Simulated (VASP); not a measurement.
# C (Graphite): structure and properties in VASP, part 5 of 8

What structure and properties does r2SCAN give C (Graphite), and how near are they to the measured ones? Left out of this account: 1 further run (core levels: core levels are not valid at this level). The start is a cell from a database of measured crystal structures.

VASP 6.6.1, plane waves and PAW; the level of theory is named at each step.

So far. Step 6 (Total and projected DOS (r2SCAN)): The finer mesh and the other smearing move the Fermi level by +0.47 eV from the 10×10×3 run, one measure of the sampling error in the zero of the bands above. Of the states within 0.3 eV of the Fermi level, the largest shares in the PAW spheres are C p 51 %. The rest lies in smaller channels or between the spheres. The relaxed cell has a = 2.458, c = 7.043 Å (conventional setting).

## 8. Elastic tensor by finite strains (r2SCAN)

Level of this step: r2SCAN; plane waves and PAW (C) (VASP).

IBRION = 6 with ISIF = 3 strains the cell both ways at fixed fractional positions, and adds the ions' share afterwards from the force constants. Stress converges slowly with the basis, so the cutoff is raised.

File INCAR:

```
SYSTEM = C
PREC = Accurate
ENCUT = 560
EDIFF = 1E-07
NELM = 100
ISMEAR = 0
SIGMA = 0.05
LREAL = .FALSE.
ALGO = Normal
METAGGA = R2SCAN
LASPH = .TRUE.
NBANDS = 14
LORBIT = 11
LWAVE = .FALSE.
LCHARG = .FALSE.
KPAR = 4
IBRION = 6
NFREE = 2
POTIM = 0.015
ISIF = 3
NSW = 1
```

File POSCAR:

```
C
1.0
    2.4577244844      0.0000000000      0.0000000000
   -1.2288622422      2.1284518390      0.0000000000
    0.0000000000      0.0000000000      7.0433122911
C
4
Direct
    0.0000000000      0.0000000000      0.2500000000
    0.0000000000      0.0000000000      0.7500000000
    0.3333333333      0.6666666667      0.2500000000
    0.6666666667      0.3333333333      0.7500000000
```

File KPOINTS:

```
Automatic mesh
0
Gamma
10 10 3
0 0 0
```

The projector-augmented-wave data sets are C (PBE family, release 64).

Launch:

```console
$ mpirun -np 4 vasp_std
```

Log:

```text
[... set-up lines as in an earlier step ...]
 entering main loop
       N       E                     dE             d eps       ncg     rms          rms(c)
DAV:   1     0.397415846286E+02    0.39742E+02   -0.85104E+03   784   0.114E+03
DAV:   2    -0.419424896750E+02   -0.81684E+02   -0.73857E+02  1122   0.214E+02
DAV:   3    -0.455156325587E+02   -0.35731E+01   -0.35341E+01  1018   0.433E+01
DAV:   4    -0.455531378643E+02   -0.37505E-01   -0.37480E-01   970   0.522E+00
DAV:   5    -0.455538911409E+02   -0.75328E-03   -0.75301E-03  1024   0.712E-01    0.826E+00
DAV:   6    -0.402174936063E+02    0.53364E+01   -0.10741E+00   856   0.734E+00    0.584E+00
DAV:   7    -0.397548063867E+02    0.46269E+00   -0.12405E+00   868   0.754E+00    0.185E+00
DAV:   8    -0.397625331929E+02   -0.77268E-02   -0.36706E-02   958   0.132E+00    0.660E-01
DAV:   9    -0.397648155840E+02   -0.22824E-02   -0.16778E-03   868   0.350E-01    0.398E-02
DAV:  10    -0.397648767054E+02   -0.61121E-04   -0.33117E-05  1038   0.512E-02    0.318E-02
DAV:  11    -0.397648920805E+02   -0.15375E-04   -0.89435E-06   868   0.246E-02    0.165E-03
DAV:  12    -0.397648920608E+02    0.19699E-07   -0.13879E-07   910   0.302E-03
   1 F= -.39764892E+02 E0= -.39764892E+02  d E =-.921529E-11
 Found     4 degrees of freedom:
 Adding 6 more for cell shape distortion
 Finite differences POTIM= 0.01500 DOF=  10
 bond charge predicted
       N       E                     dE             d eps       ncg     rms          rms(c)
DAV:   1    -0.397406483313E+02    0.24244E-01   -0.50149E-01  1994   0.640E+00    0.492E-01
DAV:   2    -0.397392931724E+02    0.13552E-02   -0.16225E-02  2192   0.106E+00    0.328E-01
DAV:   3    -0.397371640496E+02    0.21291E-02   -0.39814E-03  2108   0.599E-01    0.461E-02
DAV:   4    -0.397372122871E+02   -0.48238E-04   -0.52381E-04  2054   0.154E-01    0.307E-02
DAV:   5    -0.397372070804E+02    0.52068E-05   -0.14252E-05  2186   0.361E-02    0.767E-03
DAV:   6    -0.397372068613E+02    0.21904E-06   -0.17345E-06  2102   0.102E-02    0.117E-03
DAV:   7    -0.397372070751E+02   -0.21380E-06   -0.68111E-08  1456   0.229E-03    0.124E-04
DAV:   8    -0.397372070732E+02    0.19518E-08   -0.50578E-09  1084   0.677E-04
   2 F= -.39737207E+02 E0= -.39737207E+02  d E =-.147120E-19
[... from here on, the cycles between the ionic steps are left out ...]
   3 F= -.39737389E+02 E0= -.39737389E+02  d E =-.730501E-13
   4 F= -.39737172E+02 E0= -.39737172E+02  d E =-.222870E-17
   5 F= -.39737412E+02 E0= -.39737412E+02  d E =-.689339E-18
   6 F= -.39764050E+02 E0= -.39764050E+02  d E =-.129429E-11
   7 F= -.39764698E+02 E0= -.39764698E+02  d E =-.905945E-21
   8 F= -.39753020E+02 E0= -.39753020E+02  d E =-.146730E-15
   9 F= -.39753020E+02 E0= -.39753020E+02  d E =-.128870E-15
  10 F= -.39764834E+02 E0= -.39764834E+02  d E =-.499880E-13
  11 F= -.39764834E+02 E0= -.39764834E+02  d E =-.390763E-12
  12 F= -.39764840E+02 E0= -.39764840E+02  d E =-.353380E-13
  13 F= -.39764840E+02 E0= -.39764840E+02  d E =-.191711E-12
  14 F= -.39758532E+02 E0= -.39758532E+02  d E =-.170016E-17
  15 F= -.39758532E+02 E0= -.39758532E+02  d E =-.383008E-18
  16 F= -.39762930E+02 E0= -.39762930E+02  d E =-.116915E-10
  17 F= -.39762930E+02 E0= -.39762930E+02  d E =-.118460E-10
  18 F= -.39758527E+02 E0= -.39758527E+02  d E =-.633671E-17
  19 F= -.39758527E+02 E0= -.39758527E+02  d E =-.483134E-17
  20 F= -.39762933E+02 E0= -.39762933E+02  d E =-.121597E-10
 Finite differences progress:
  Degree of freedom:  10/ 10
  Displacement:        1/  2
  Total:              19/ 20
 bond charge predicted
       N       E                     dE             d eps       ncg     rms          rms(c)
DAV:   1    -0.397592901665E+02    0.36430E-02   -0.16846E+00  1008   0.103E+01    0.252E-01
DAV:   2    -0.397629944983E+02   -0.37043E-02   -0.11818E-02  1164   0.105E+00    0.154E-01
DAV:   3    -0.397629132029E+02    0.81295E-04   -0.91510E-04  1272   0.306E-01    0.302E-02
DAV:   4    -0.397629279130E+02   -0.14710E-04   -0.21995E-04  1176   0.112E-01    0.159E-02
DAV:   5    -0.397629327714E+02   -0.48584E-05   -0.66436E-06  1182   0.254E-02    0.458E-03
DAV:   6    -0.397629332007E+02   -0.42922E-06   -0.73177E-07  1236   0.860E-03    0.122E-03
DAV:   7    -0.397629332204E+02   -0.19692E-07   -0.52989E-08   822   0.213E-03
  21 F= -.39762933E+02 E0= -.39762933E+02  d E =-.120272E-10
 Finite differences progress:
  Degree of freedom:  10/ 10
  Displacement:        2/  2
  Total:              20/ 20
```

Wall time 5.7 min (4 MPI ranks of Intel Xeon Platinum 8488C (Sapphire Rapids), shared host); peak memory 0.91 GiB; 22 min of CPU time.

Parts of OUTCAR (step 8):

```text
   ENCUT  =  560.0 eV  41.16 Ry    6.42 a.u.   4.74  4.74 13.59*2*pi/ulx,y,z

   NELECT =      16.0000    total number of electrons

 E-fermi :   3.7861

 k-point     1 :       0.0000    0.0000    0.0000
  band No.  band energies     occupation
    ...
      4      -3.0169      2.00000
      5       1.0454      2.00000
      6       1.0454      2.00000
      7       1.0571      2.00000
      8       1.0571      2.00000
      9       8.2877      0.00000
     10      12.9623      0.00000
     11      12.9623      0.00000
     12      12.9976      0.00000
     13      12.9976      0.00000
    ...

  Total       -0.0641360     -0.0641360     -0.0287509      0.0000000      0.0000000      0.0000000
  in kB       -2.7889346     -2.7889346     -1.2502244      0.0000000      0.0000000      0.0000000
  external PRESSURE =      -2.2760312 kB  Pullay stress =       0.0000000 kB

 POSITION                                       TOTAL-FORCE (eV/Angst)
 -----------------------------------------------------------------------------------
      0.00000      0.00000      1.76083         0.000000     -0.000000     -0.257718
      0.00000      0.00000      5.28248        -0.000000      0.000000     -0.001953
     -0.00000      1.41897      1.74583         0.000000     -0.000000      0.260936
      1.22886      0.70948      5.28248         0.000000     -0.000000     -0.001266
 -----------------------------------------------------------------------------------
    total drift:                               -0.000000     -0.000000      0.000436

  FREE ENERGIE OF THE ION-ELECTRON SYSTEM (eV)
  ---------------------------------------------------
  free  energy   TOTEN  =       -39.7629332204 eV

  energy  without entropy=      -39.7629332204  energy(sigma->0) =      -39.76293322

  SYMMETRIZED ELASTIC MODULI (kBar)
 Direction    XX          YY          ZZ          XY          YZ          ZX
 --------------------------------------------------------------------------------
 XX       10669.1580   1486.6845    -43.5206      0.0000      0.0000      0.0000
 YY        1486.6845  10669.1580    -43.5206      0.0000     -0.0000      0.0000
 ZZ         -43.5206    -43.5206    205.1190      0.0000      0.0000      0.0000
 XY           0.0000      0.0000      0.0000   4591.2367     -0.0000     -0.0000
 YZ           0.0000      0.0000      0.0000      0.0000     21.5912      0.0000
 ZX           0.0000      0.0000      0.0000      0.0000      0.0000     21.5923
 --------------------------------------------------------------------------------

   1 f  =   48.020097 THz   301.719171 2PiTHz 1601.778036 cm-1   198.595076 meV
             X         Y         Z           dx          dy          dz
      0.000000  0.000000  1.760828    -0.000004    0.500001    0.000000
      0.000000  0.000000  5.282484    -0.000004    0.500001   -0.000000
     -0.000000  1.418968  1.760828     0.000004   -0.499999    0.000000
      1.228862  0.709484  5.282484     0.000004   -0.499999   -0.000000

   2 f  =   48.020097 THz   301.719171 2PiTHz 1601.778036 cm-1   198.595076 meV
             X         Y         Z           dx          dy          dz
      0.000000  0.000000  1.760828    -0.500001   -0.000004    0.000000
      0.000000  0.000000  5.282484    -0.500001   -0.000004   -0.000000
     -0.000000  1.418968  1.760828     0.499999    0.000004    0.000000
      1.228862  0.709484  5.282484     0.499999    0.000004   -0.000000

   3 f  =   47.930699 THz   301.157466 2PiTHz 1598.796036 cm-1   198.225356 meV
             X         Y         Z           dx          dy          dz
      0.000000  0.000000  1.760828    -0.000006    0.499806    0.000000
      0.000000  0.000000  5.282484     0.000006   -0.499806   -0.000000
     -0.000000  1.418968  1.760828     0.000006   -0.500194   -0.000000
      1.228862  0.709484  5.282484    -0.000006    0.500194   -0.000000

   4 f  =   47.930699 THz   301.157466 2PiTHz 1598.796036 cm-1   198.225356 meV
[...]
-0.000000  1.418968  1.760828     0.000000   -0.000000    0.499656
      1.228862  0.709484  5.282484    -0.000000   -0.000000    0.499656

   6 f  =   26.501454 THz   166.513548 2PiTHz  883.993363 cm-1   109.601159 meV
             X         Y         Z           dx          dy          dz
      0.000000  0.000000  1.760828    -0.000000   -0.000000   -0.499719
      0.000000  0.000000  5.282484     0.000000    0.000000    0.499719
     -0.000000  1.418968  1.760828     0.000000    0.000000    0.500281
      1.228862  0.709484  5.282484    -0.000000    0.000000   -0.500281

   7 f  =    2.904862 THz    18.251788 2PiTHz   96.895773 cm-1    12.013539 meV
             X         Y         Z           dx          dy          dz
      0.000000  0.000000  1.760828     0.000000    0.000000   -0.500281
      0.000000  0.000000  5.282484    -0.000000    0.000000    0.500281
     -0.000000  1.418968  1.760828     0.000000   -0.000000   -0.499719
      1.228862  0.709484  5.282484    -0.000000    0.000000    0.499719

   8 f  =    1.075780 THz     6.759324 2PiTHz   35.884153 cm-1     4.449066 meV
             X         Y         Z           dx          dy          dz
      0.000000  0.000000  1.760828    -0.008526    0.500121   -0.000000
      0.000000  0.000000  5.282484     0.008526   -0.500121   -0.000000
     -0.000000  1.418968  1.760828    -0.008519    0.499733   -0.000000
      1.228862  0.709484  5.282484     0.008519   -0.499733   -0.000000

   9 f  =    1.075780 THz     6.759324 2PiTHz   35.884153 cm-1     4.449066 meV
             X         Y         Z           dx          dy          dz
      0.000000  0.000000  1.760828    -0.500121   -0.008526    0.000000
      0.000000  0.000000  5.282484     0.500121    0.008526    0.000000
     -0.000000  1.418968  1.760828    -0.499733   -0.008519    0.000000
      1.228862  0.709484  5.282484     0.499733    0.008519    0.000000

  10 f/i=    0.000056 THz     0.000354 2PiTHz    0.001878 cm-1     0.000233 meV
             X         Y         Z           dx          dy          dz
      0.000000  0.000000  1.760828     0.360857    0.346094    0.000000
      0.000000  0.000000  5.282484     0.360857    0.346094    0.000000
     -0.000000  1.418968  1.760828     0.360858    0.346095    0.000000
      1.228862  0.709484  5.282484     0.360858    0.346095    0.000000

  11 f/i=    0.000056 THz     0.000354 2PiTHz    0.001878 cm-1     0.000233 meV
             X         Y         Z           dx          dy          dz
      0.000000  0.000000  1.760828     0.346094   -0.360857    0.000000
      0.000000  0.000000  5.282484     0.346094   -0.360857    0.000000
     -0.000000  1.418968  1.760828     0.346095   -0.360858    0.000000
      1.228862  0.709484  5.282484     0.346095   -0.360858    0.000000

  12 f/i=    0.018292 THz     0.114931 2PiTHz    0.610149 cm-1     0.075649 meV
             X         Y         Z           dx          dy          dz
      0.000000  0.000000  1.760828     0.000000    0.000000   -0.499656
      0.000000  0.000000  5.282484     0.000000    0.000000   -0.499656
     -0.000000  1.418968  1.760828     0.000000    0.000000   -0.500344
      1.228862  0.709484  5.282484     0.000000    0.000000   -0.500344

 ELASTIC MODULI CONTR FROM IONIC RELAXATION (kBar)
 Direction    XX          YY          ZZ          XY          YZ          ZX
 --------------------------------------------------------------------------------
 XX        -218.4493    218.4493      0.0000     -0.0000     -0.0000     -0.0000
 YY         218.4493   -218.4493     -0.0000      0.0000      0.0000      0.0000
 ZZ           0.0000     -0.0000     -0.0000      0.0000      0.0000      0.0000
 XY          -0.0000      0.0000      0.0000   -218.4493     -0.0000     -0.0000
 YZ          -0.0000      0.0000      0.0000     -0.0000     -0.0000      0.0000
 ZX          -0.0000      0.0000      0.0000     -0.0000      0.0000     -0.0000
 --------------------------------------------------------------------------------

 TOTAL ELASTIC MODULI (kBar)
 Direction    XX          YY          ZZ          XY          YZ          ZX
 --------------------------------------------------------------------------------
 XX       10450.7086   1705.1338    -43.5206     -0.0000      0.0000      0.0000
 YY        1705.1338  10450.7086    -43.5206      0.0000     -0.0000      0.0000
 ZZ         -43.5206    -43.5206    205.1190      0.0000      0.0000      0.0000
 XY          -0.0000      0.0000      0.0000   4372.7874     -0.0000     -0.0000
 YZ           0.0000      0.0000      0.0000     -0.0000     21.5912      0.0000
 ZX           0.0000      0.0000      0.0000      0.0000      0.0000     21.5923
 --------------------------------------------------------------------------------

[... 7 parts as in an earlier step ...]

[... 10 further parts left out ...]
```

Numbers from this step:

| Item | Value |
| --- | --- |
| irreducible k-points | 28 |
| pressure of the cell | -0.2245 GPa |
| mechanically stable | yes |
| bulk modulus (Voigt) | 270.5 GPa |
| shear modulus (Voigt) | 218.2 GPa |
| bulk modulus (Hill) | 145.0 GPa |
| shear modulus (Hill) | 111.6 GPa |
| Young's modulus | 266.5 GPa |
| Poisson's ratio | 0.1937 |

Elastic constants with relaxed ions, Voigt order xx yy zz yz xz xy (GPa):

```
1045  171   -4    0    0    0
 171 1045   -4    0    0    0
  -4   -4   21    0    0    0
   0    0    0    2    0    0
   0    0    0    0    2    0
   0    0    0    0    0  437
```

Elastic constants with clamped ions, Voigt order xx yy zz yz xz xy (GPa):

```
1067  149   -4    0    0    0
 149 1067   -4    0    0    0
  -4   -4   21    0    0    0
   0    0    0    2    0    0
   0    0    0    0    2    0
   0    0    0    0    0  459
```

B/G is 1.30, which by Pugh's rule of thumb (1.75) points to a brittle solid. With the density of 2.17 g/cm³ the Hill moduli give sound speeds of 11.65 km/s (longitudinal) and 7.18 km/s (transverse), and from their mean a Debye temperature of 1125 K.

[end of part 5 of 8]

[Lines on the potential files, build, host, timing and source positions are cut from VASP's logs without a mark.]

[Logs are printed without paths, hosts, clocks, repeated set-up lines and the standing remarks that a program may print on its own settings, such as how far it seeks lower states.]

[Hosts, paths, dates, database ids (printed as entryN), source tags and the programs' standing remarks are cut or masked in the printed files.]

[A measured line is paired with the nearest computed mode of its activity, which favours agreement.]

[In band tables of VASP the shares of atoms and orbitals are scaled to a sum of 1 inside the atoms' spheres.]
